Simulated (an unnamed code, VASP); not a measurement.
**TiNi: VASP beside the unnamed code**

Aim: how closely do two programs agree when they are given the same cell, functional and k mesh?

Method: plane waves, with VASP 6.6.1 beside it; relaxation of cell and atoms at PBE, in the unnamed code.

## Step 1: The structure

It takes space group Pm-3m (No. 221, cubic). The conventional cell has a = 2.988 Å, b = 2.988 Å, c = 2.988 Å, α = 90.00°, β = 90.00°, γ = 90.00°. Ni has 8 Ti at 2.59 Å nearest. Nearest to Ti lie 8 Ni at 2.59 Å. Farther neighbours are not listed.

## Step 2: unnamed code: relaxation of cell and atoms, PBE

The unnamed code runs on its default PAW (the set named soft_2) files.

The relaxed volume is the usual yardstick between codes: its relative difference is about their pressure difference at one cell divided by the bulk modulus.

Input file input.yaml:

```yaml
crystal:
  lattice:
    - [2.98806613, 0.0, 0.0]
    - [0.0, 2.98806613, 0.0]
    - [0.0, 0.0, 2.98806613]
  atoms:
    - { symbol: Ni, position: [0.0, 0.0, 0.0], spin: 1.0 }
    - { symbol: Ti, position: [0.5, 0.5, 0.5], spin: 1.0 }
hamiltonian:
  xc: pbe
  pseudopotentials: { kind: paw }
magnetization:
  spin_polarized: true
kpoints:
  mp_grid: { grid: [10, 10, 10] }
scf:
  occupations: { method: methfessel_paxton, width: 0.1 }
relax:
  f_tol: 0.01
  max_steps: 60
  cell: { stress_tol: 0.05 }
output:
  forces: true
  stress: true
  write_density: true
  write_potential: true
  elf: true
  volumetric_format: npy
```

Started as:

```
$ dft run input.yaml --threads 4 --pin off --max-ram 9216MiB --backend cpu --events-out ev --progress --plain --runs-dir out
```

Numbers of over 12 decimals in the logs are rounded to 6 here.

The log of the run:

```text
Engine: dft, x86_64-unknown-linux-gnu
Pseudopotentials: kind: paw
Pseudopotential: Ni, paw, valence charge 18, recommended cutoff 420 eV (normal), Ni.paw
Pseudopotential: Ti, paw, valence charge 12, recommended cutoff 420 eV (normal), Ti.paw
Functional definition: PBE
  parameter kappa = 0.804
  parameter beta = 0.066725
  exchange = pbe_x(kappa = kappa, mu = beta*pi^2/3)
  correlation = pbe_c(beta = beta)
Crystal: 2 atoms, lattice volume = 26.679 Å³
Basis set: ecut = 420 eV, 485 PW (Γ), exchange–correlation on 40×40×40 points (8 copies of the dense FFT grid, shifted against one another)
Bands: 20, of which v1, the nominal top of the filled ones, is band 15 counted from 1 (14 counted from 0)
Symmetry: 48 space group operations
Space group: Pm-3m (ITA 221), of the structure as read, at distance tolerance 3.0e-5 Å
Magnetic group: BNS 221.92 (UNI 1594), of the structure as read, at distance tolerance 3.0e-5 Å
k-points: 56 of 1000
Non-local potential: Ni, projectors of the file, l = 0: 3, l = 1: 2, l = 2: 3, l = 3: 1
Non-local potential: Ti, projectors of the file, l = 0: 3, l = 1: 2, l = 2: 3, l = 3: 1
PAW form: soft (Blöchl's): semilocal exchange-correlation on the pseudo side does not see the compensation charge
PAW one-centre angular grid: Ni, 590 points (default); XC on 64 Gauss nodes
PAW one-centre angular grid: Ti, 590 points (default); XC on 64 Gauss nodes
Initial density: superposition of atomic densities (chi_scale 0.1, normalization cell)
Starting moments: Σ|m| = 2 μB on 2 of 2 sites
Initial wavefunctions: pseudopotential atomic-orbital guess
Functional: x = pbe(κ = 0.804, μ = 0.219515), c = pbe(β = 0.066725)
SCF iter   1: F=—  HF=-8339.475306 eV  |F-HF|=—  |Δ(HF+E_count)|=         —  Δρ=5.98e-2 (↑5.98e-2 ↓2.97e-2)  dr2=1.24e0  dr2_m=2.24e-1  M=1.368 μB ∫|m|=1.369 μB  β_m=0.30  ethr=3.10e-3  ⟨swp⟩=3.6  Hψ=8304  notcnv=0
Mixer restart at iter 1: flushing history
preconditioner: auto → none  [metal: Δε(μ)=0.009 eV  Ē_g=5.399 eV  σ=0.100 eV  W_gap=0.05  n_scr=6 (ndim 8)  ℏωp=26.9 eV  f_vac=0.000  D(μ)=2.71/eV (n_scr^D=32)  sad-step TF]
SCF iter   2: F=—  HF=-8339.147005 eV  |F-HF|=—  |Δ(HF+E_count)|=   3.28e-1  Δρ=3.67e-2 (↑3.67e-2 ↓3.27e-2)  dr2=7.61e-1  dr2_m=1.64e-1  M=1.256 μB ∫|m|=1.257 μB  β_m=0.45  ethr=3.10e-3  ⟨swp⟩=2.0  Hψ=3615  notcnv=0  defer=36
SCF iter   3: F=—  HF=-8339.602316 eV  |F-HF|=—  |Δ(HF+E_count)|=   4.55e-1  Δρ=2.78e-2 (↑2.78e-2 ↓1.69e-2)  dr2=2.55e-1  dr2_m=5.57e-2  M=1.247 μB ∫|m|=1.251 μB  β_m=0.41  ethr=2.54e-3  ⟨swp⟩=3.0  Hψ=4483  notcnv=0  defer=37
SCF iter   4: F=—  HF=-8339.896633 eV  |F-HF|=—  |Δ(HF+E_count)|=         —  Δρ=7.38e-2 (↑7.38e-2 ↓6.73e-2)  dr2=2.59e-2  dr2_m=1.21e0  M=0.149 μB ∫|m|=0.180 μB  β_m=1.00  ethr=8.49e-4  ⟨swp⟩=2.2  Hψ=3848  notcnv=0  defer=34
Mixer restart at iter 4: flushing history
SCF iter   5: F=—  HF=-8340.141694 eV  |F-HF|=—  |Δ(HF+E_count)|=   2.45e-1  Δρ=4.34e-2 (↑3.08e-2 ↓4.34e-2)  dr2=9.81e-1  dr2_m=1.08e-2  M=0.073 μB ∫|m|=0.083 μB  β_m=0.41  ethr=1.67e-4  ⟨swp⟩=2.3  Hψ=4233  notcnv=0  defer=34
SCF iter   6: F=—  HF=-8340.424242 eV  |F-HF|=—  |Δ(HF+E_count)|=   2.83e-1  Δρ=5.39e-2 (↑5.39e-2 ↓4.59e-2)  dr2=1.89e0  dr2_m=5.89e-3  M=0.043 μB ∫|m|=0.054 μB  β_m=0.22  ethr=1.67e-4  ⟨swp⟩=3.4  Hψ=6071  notcnv=0  defer=10
SCF iter   7: F=—  HF=-8340.116944 eV  |F-HF|=—  |Δ(HF+E_count)|=   3.07e-1  Δρ=1.33e-2 (↑1.33e-2 ↓6.24e-3)  dr2=6.24e-2  dr2_m=5.87e-3  M=0.048 μB ∫|m|=0.057 μB  β_m=0.43  ethr=1.67e-4  ⟨swp⟩=2.2  Hψ=5382  notcnv=0  defer=14
SCF iter   8: F=—  HF=-8340.108828 eV  |F-HF|=—  |Δ(HF+E_count)|=   8.12e-3  Δρ=5.03e-3 (↑1.37e-3 ↓5.03e-3)  dr2=5.77e-3  dr2_m=1.58e-3  M=0.032 μB ∫|m|=0.037 μB  β_m=0.53  ethr=1.67e-4  ⟨swp⟩=2.0  Hψ=3463  notcnv=0  defer=14
SCF iter   9: F=—  HF=-8340.114848 eV  |F-HF|=—  |Δ(HF+E_count)|=   6.02e-3  Δρ=9.34e-4 (↑8.30e-4 ↓9.34e-4)  dr2=1.30e-5  dr2_m=1.87e-4  M=0.014 μB ∫|m|=0.016 μB  β_m=0.76  ethr=1.92e-5  ⟨swp⟩=2.0  Hψ=3232  notcnv=0  defer=8
SCF iter  10: F=—  HF=-8340.115076 eV  |F-HF|=—  |Δ(HF+E_count)|=   2.28e-4  Δρ=2.91e-4 (↑1.61e-4 ↓2.91e-4)  dr2=1.99e-5  dr2_m=6.96e-6  M=0.003 μB ∫|m|=0.003 μB  β_m=0.88  ethr=4.35e-8  ⟨swp⟩=2.6  Hψ=4532  notcnv=0  defer=7
SCF iter  11: F=—  HF=-8340.109031 eV  |F-HF|=—  |Δ(HF+E_count)|=         —  Δρ=1.61e-4 (↑1.59e-4 ↓1.61e-4)  dr2=1.90e-5  dr2_m=3.56e-7  M=0.002 μB ∫|m|=0.002 μB  β_m=0.88  ethr=4.35e-8  ⟨swp⟩=2.5  Hψ=3654  notcnv=0  defer=7
Mixer restart at iter 11: flushing history
iteration 11: the input's own smearing fills from here on; a Gaussian of 0.1 eV has filled iterations ahead of it
SCF iter  12: F=—  HF=-8340.109042 eV  |F-HF|=—  |Δ(HF+E_count)|=   1.15e-5  S|Δr|=    0.00e0  Δρ=3.84e-4 (↑3.84e-4 ↓3.76e-4)  dr2=9.27e-5  dr2_m=1.91e-7  M=0.002 μB ∫|m|=0.002 μB  β_m=0.44  ethr=4.35e-8  ⟨swp⟩=2.0  Hψ=3971  notcnv=0  defer=7  recentre
SCF iter  13: F=—  HF=-8340.109036 eV  |F-HF|=—  |Δ(HF+E_count)|=   5.80e-6  S|Δr|=    0.00e0  Δρ=4.19e-4 (↑3.82e-4 ↓4.19e-4)  dr2=1.39e-4  dr2_m=2.38e-7  M=0.002 μB ∫|m|=0.002 μB  β_m=0.35  ethr=4.35e-8  ⟨swp⟩=2.0  Hψ=3995  notcnv=0  defer=6
SCF iter  14: F=—  HF=-8340.109027 eV  |F-HF|=—  |Δ(HF+E_count)|=   9.85e-6  S|Δr|=    0.00e0  Δρ=4.15e-5 (↑4.15e-5 ↓3.71e-5)  dr2=2.99e-7  dr2_m=2.03e-7  M=0.002 μB ∫|m|=0.002 μB  β_m=0.44  ethr=4.35e-8  ⟨swp⟩=2.0  Hψ=3010  notcnv=0  defer=6
SCF iter  15: F=—  HF=-8340.109027 eV  |F-HF|=—  |Δ(HF+E_count)|=   1.99e-7  S|Δr|=    0.00e0  Δρ=2.59e-5 (↑2.59e-5 ↓1.92e-5)  dr2=8.60e-8  dr2_m=1.05e-7  M=0.001 μB ∫|m|=0.001 μB  β_m=0.72  ethr=3.33e-10  ⟨swp⟩=7.0  Hψ=11972  notcnv=0
SCF iter  16: F=—  HF=-8340.109027 eV  |F-HF|=—  |Δ(HF+E_count)|=   2.18e-7  S|Δr|=    0.00e0  Δρ=1.61e-5 (↑1.61e-5 ↓1.44e-5)  dr2=1.57e-7  dr2_m=1.33e-8  M=0.000 μB ∫|m|=0.000 μB  β_m=0.86  ethr=2.87e-10  ⟨swp⟩=7.0  Hψ=11649  notcnv=0
SCF iter  17: F=—  HF=-8340.109027 eV  |F-HF|=—  |Δ(HF+E_count)|=   5.18e-9  S|Δr|=    0.00e0  Δρ=8.55e-6 (↑8.55e-6 ↓4.65e-6)  dr2=3.09e-8  dr2_m=2.75e-9  M=0.000 μB ∫|m|=0.000 μB  β_m=0.93  ethr=2.87e-10  ⟨swp⟩=4.9  Hψ=11476  notcnv=0
SCF iter  18: F=—  HF=-8340.109027 eV  |F-HF|=—  |Δ(HF+E_count)|=  7.08e-10  S|Δr|=    0.00e0  Δρ=1.72e-6 (↑5.35e-7 ↓1.72e-6)  dr2=8.02e-10  dr2_m=1.83e-10  M=0.000 μB ∫|m|=0.000 μB  β_m=0.96  ethr=1.03e-10  ⟨swp⟩=6.0  Hψ=10660  notcnv=0
SCF iter  19: F=-8340.109027 eV  HF=-8340.109027 eV  |F-HF|=1.11e-10  |Δ(HF+E_count)|=  1.82e-11  S|Δr|=    0.00e0  Δρ=5.26e-7 (↑2.97e-7 ↓5.26e-7)  dr2=1.02e-10  dr2_m=1.03e-11  M=0.000 μB ∫|m|=0.000 μB  ethr=2.67e-12  ⟨swp⟩=5.0  Hψ=8963  notcnv=0
WARN: the starting moments were not kept: the SCF closed with an absolute magnetisation of 9.4e-6 μB, where they sum to 2 μB in size (2 sites). That is at most 0.1 of that sum. Measured as dr2_m measures the in/out step, that magnetisation stands 3.6e-11 eV from none, at or under the dr2_threshold of 1.0e-7 eV: it is no larger than a step whose dr2_m would equal this threshold. The system may hold no moment; this SCF [...]
SCF 1 converged in 19 iterations: F = -8340.109027 eV  dr2 = 1.02e-10
  greatest PAW one-centre occupation: 1.000 electrons in one spin orbital (limit 2), on the Ni atom at site 0 (counted from 0), in its partial waves of l = 1
relax step   1: F+E_penalty+E_count = -8340.10902693 eV  Δ(F+E_penalty+E_count) = +0.000e0 eV  max|allowed force component| = 2.104e-30 eV/Å  Δτ_max = 0.0000 Å  P = +3.756 GPa  Ω = 26.679 Å³  (19 SCF iters, dr2 threshold 1.00e-7 eV, accepted)
[...]
relax step   2: F+E_penalty+E_count = -8340.11581739 eV  Δ(F+E_penalty+E_count) = -6.790e-3 eV  max|allowed force component| = 3.155e-30 eV/Å  Δτ_max = 0.0000 Å  P = +0.080 GPa  Ω = 27.267 Å³  energy of the carried Pulay correction = -1.242e-4 eV  (11 SCF iters, dr2 threshold 2.00e-7 eV, accepted)
[...]
relax step   3: F+E_penalty+E_count = -8340.11581804 eV  Δ(F+E_penalty+E_count) = -6.447e-7 eV  max|allowed force component| = 1.611e-30 eV/Å  Δτ_max = 0.0000 Å  P = +0.003 GPa  Ω = 27.280 Å³  energy of the carried Pulay correction = -1.270e-4 eV  (8 SCF iters, dr2 threshold 1.60e-8 eV, accepted)
[...]
relax step   4: F+E_penalty+E_count = -8340.11592809 eV  Δ(F+E_penalty+E_count) = -1.101e-4 eV  max|allowed force component| = 2.482e-30 eV/Å  Δτ_max = 0.0000 Å  P = -0.002 GPa  Ω = 27.280 Å³  stress off target by 1.54e-3 GPa  SCF on the basis re-selected at this cell (its energy is not comparable with the rows above)  (7 SCF iters)
basis re-selected at this cell: Δ(F+E_penalty+E_count) = -1.101e-4 eV, ΔP = -0.004 GPa vs the last step (what re-selecting the basis moved, of the pressure what is left beyond the Pulay correction that the steps carried, after the strain that the cell walked since its last selection, with what the two solves' SCF thresholds leave and, on support functions, any second-order correction that the steps lacked; it is no measure of the basis error at this ecutwfc). The dense FFT grid was sized anew with the basis: this SCF ran on 24×24×24 points, the steps before it on 20×20×20, so part of this shift can come from that change (see relax.cell in the input reference). [rest of the remark cut]
SCF converged after 7 iterations
Stability not checked: this state was not tested for a lower state beside it, because cold or Methfessel-Paxton smearing, or corrected tetrahedra, fill the levels in a way that the test cannot read (fill_not_monotonic; see scf.lower_state_search)
Magnetization: -0.0000 μB (15.0000 up, 15.0000 down)
Absolute magnetization: 0.0000 μB (∫|ρ↑−ρ↓|, with the PAW one-centre terms)
Spin contamination: 0.0000 ħ² per cell (⟨S²⟩ above its minimum at these occupations)
Per-site moments (μB) at R_I (Å): [(-8.476356618898154e-7, 1.075401), (-5.7063041251737836e-6, 1.075401)]
Free energy (F): -8340.115928 eV
Harris-Foulkes:  -8340.115928 eV  (|F-HF|=1.09e-11)
Internal energy: -8340.115671 eV  (E = F + TS)
E sigma→0 (E₀):  -8340.115864 eV
Entropy (-TS):   -0.000257 eV (-0.129 meV/atom)
Fermi energy:    16.092843 eV
--- Per-component energies (eV) ---
  E_band       = -458.477557
  E_kinetic    = 555.374755
  E_local      = -4617.442643  (includes V_loc(G=0)·N_el)
  E_nonlocal   = 640.757862
  E_hartree    = 1944.559813
  E_xc         = -183.049005
  E_vxc        = -232.322007  (∫ρ·V_xc dr)
  E_paw        = -2675.922458  (= ΣΔE_a)
  E_vpaw       = -693.965452  (= ΣTr[D̂ρ^β])
  E_aug_tail   = 0.000597  (compensation charges beyond the density's cutoff)
  E_ewald      = -4004.394591
  E_smearing   = -0.000257  (= −TS)
  E_closure    = 0.000000  (closes the sum)
  Σ components = -8340.115928   (vs F -8340.115928, Δ=0.00e0)
--- Forces (eV/Å), atoms counted from 1 ---
  atom   1  Ni    -0.00000000     0.00000000    -0.00000000
  atom   2  Ti    -0.00000000     0.00000000    -0.00000000
  max |Σ_I F_I| component: 5.55e-30 eV/Å
--- Stress (GPa, compression-positive) ---
       -0.001539      -0.000000      -0.000000
       -0.000000      -0.001539      -0.000000
       -0.000000      -0.000000      -0.001539
  P = ⅓ Tr σ = -0.0015 GPa (-0.015 kbar)
--- Band table (eV; the first three rows and the last of 112) ---
  k-point 0 ↑: bands = [... 11 lower, 14.1166, 14.1166, 14.1166, 16.4934, 16.4934, 18.5687, 18.5687, 18.5687, ... 1 higher]
  k-point 1 ↑: bands = [... 11 lower, 14.1034, 14.1034, 14.1431, 16.4140, 16.5227, 18.3232, 18.3232, 18.5373, ... 1 higher]
  k-point 2 ↑: bands = [... 11 lower, 14.0716, 14.0716, 14.2144, 16.1868, 16.5463, 17.7745, 17.7745, 18.4532, ... 1 higher]
  k-point 55 ↓: bands = [... 11 lower, 13.9469, 13.9469, 13.9469, 14.8306, 14.8306, 19.0924, 19.0924, 22.0648, ... 1 higher]
--- Relaxed structure (3 steps of the walk, 3 accepted, 1 SCFs on fresh bases) ---
  F+E_penalty+E_count = -8340.11592809 eV   max|allowed force component| = 2.482e-30 eV/Å   (the final SCF, on the basis selected at the relaxed cell)
  cell:  # Å, volume = 27.2802 Å³
    - [3.010343, 0, 0]
    - [0, 3.010343, 0.0]
    - [0, 0.0, 3.010343]
  atoms:
    - { symbol: Ni, position: [0, 0, 0] }
    - { symbol: Ti, position: [0.5, 0.5, 0.5] }
```

Run time: 3.8 s. Hardware: 4 threads of AMD EPYC 9R45 (Zen 5), shared host; peak memory 0.43 GiB.

(Continued in part 2 of 2.)

[Lines on the potential files, build, host, timing and source positions are cut from VASP's logs without a mark.]

[Logs are printed without paths, hosts, clocks, repeated set-up lines and the standing remarks that a program may print on its own settings, such as how far it seeks lower states.]

[Hosts, paths, dates, database ids (printed as entryN), source tags and the programs' standing remarks are cut or masked in the printed files.]
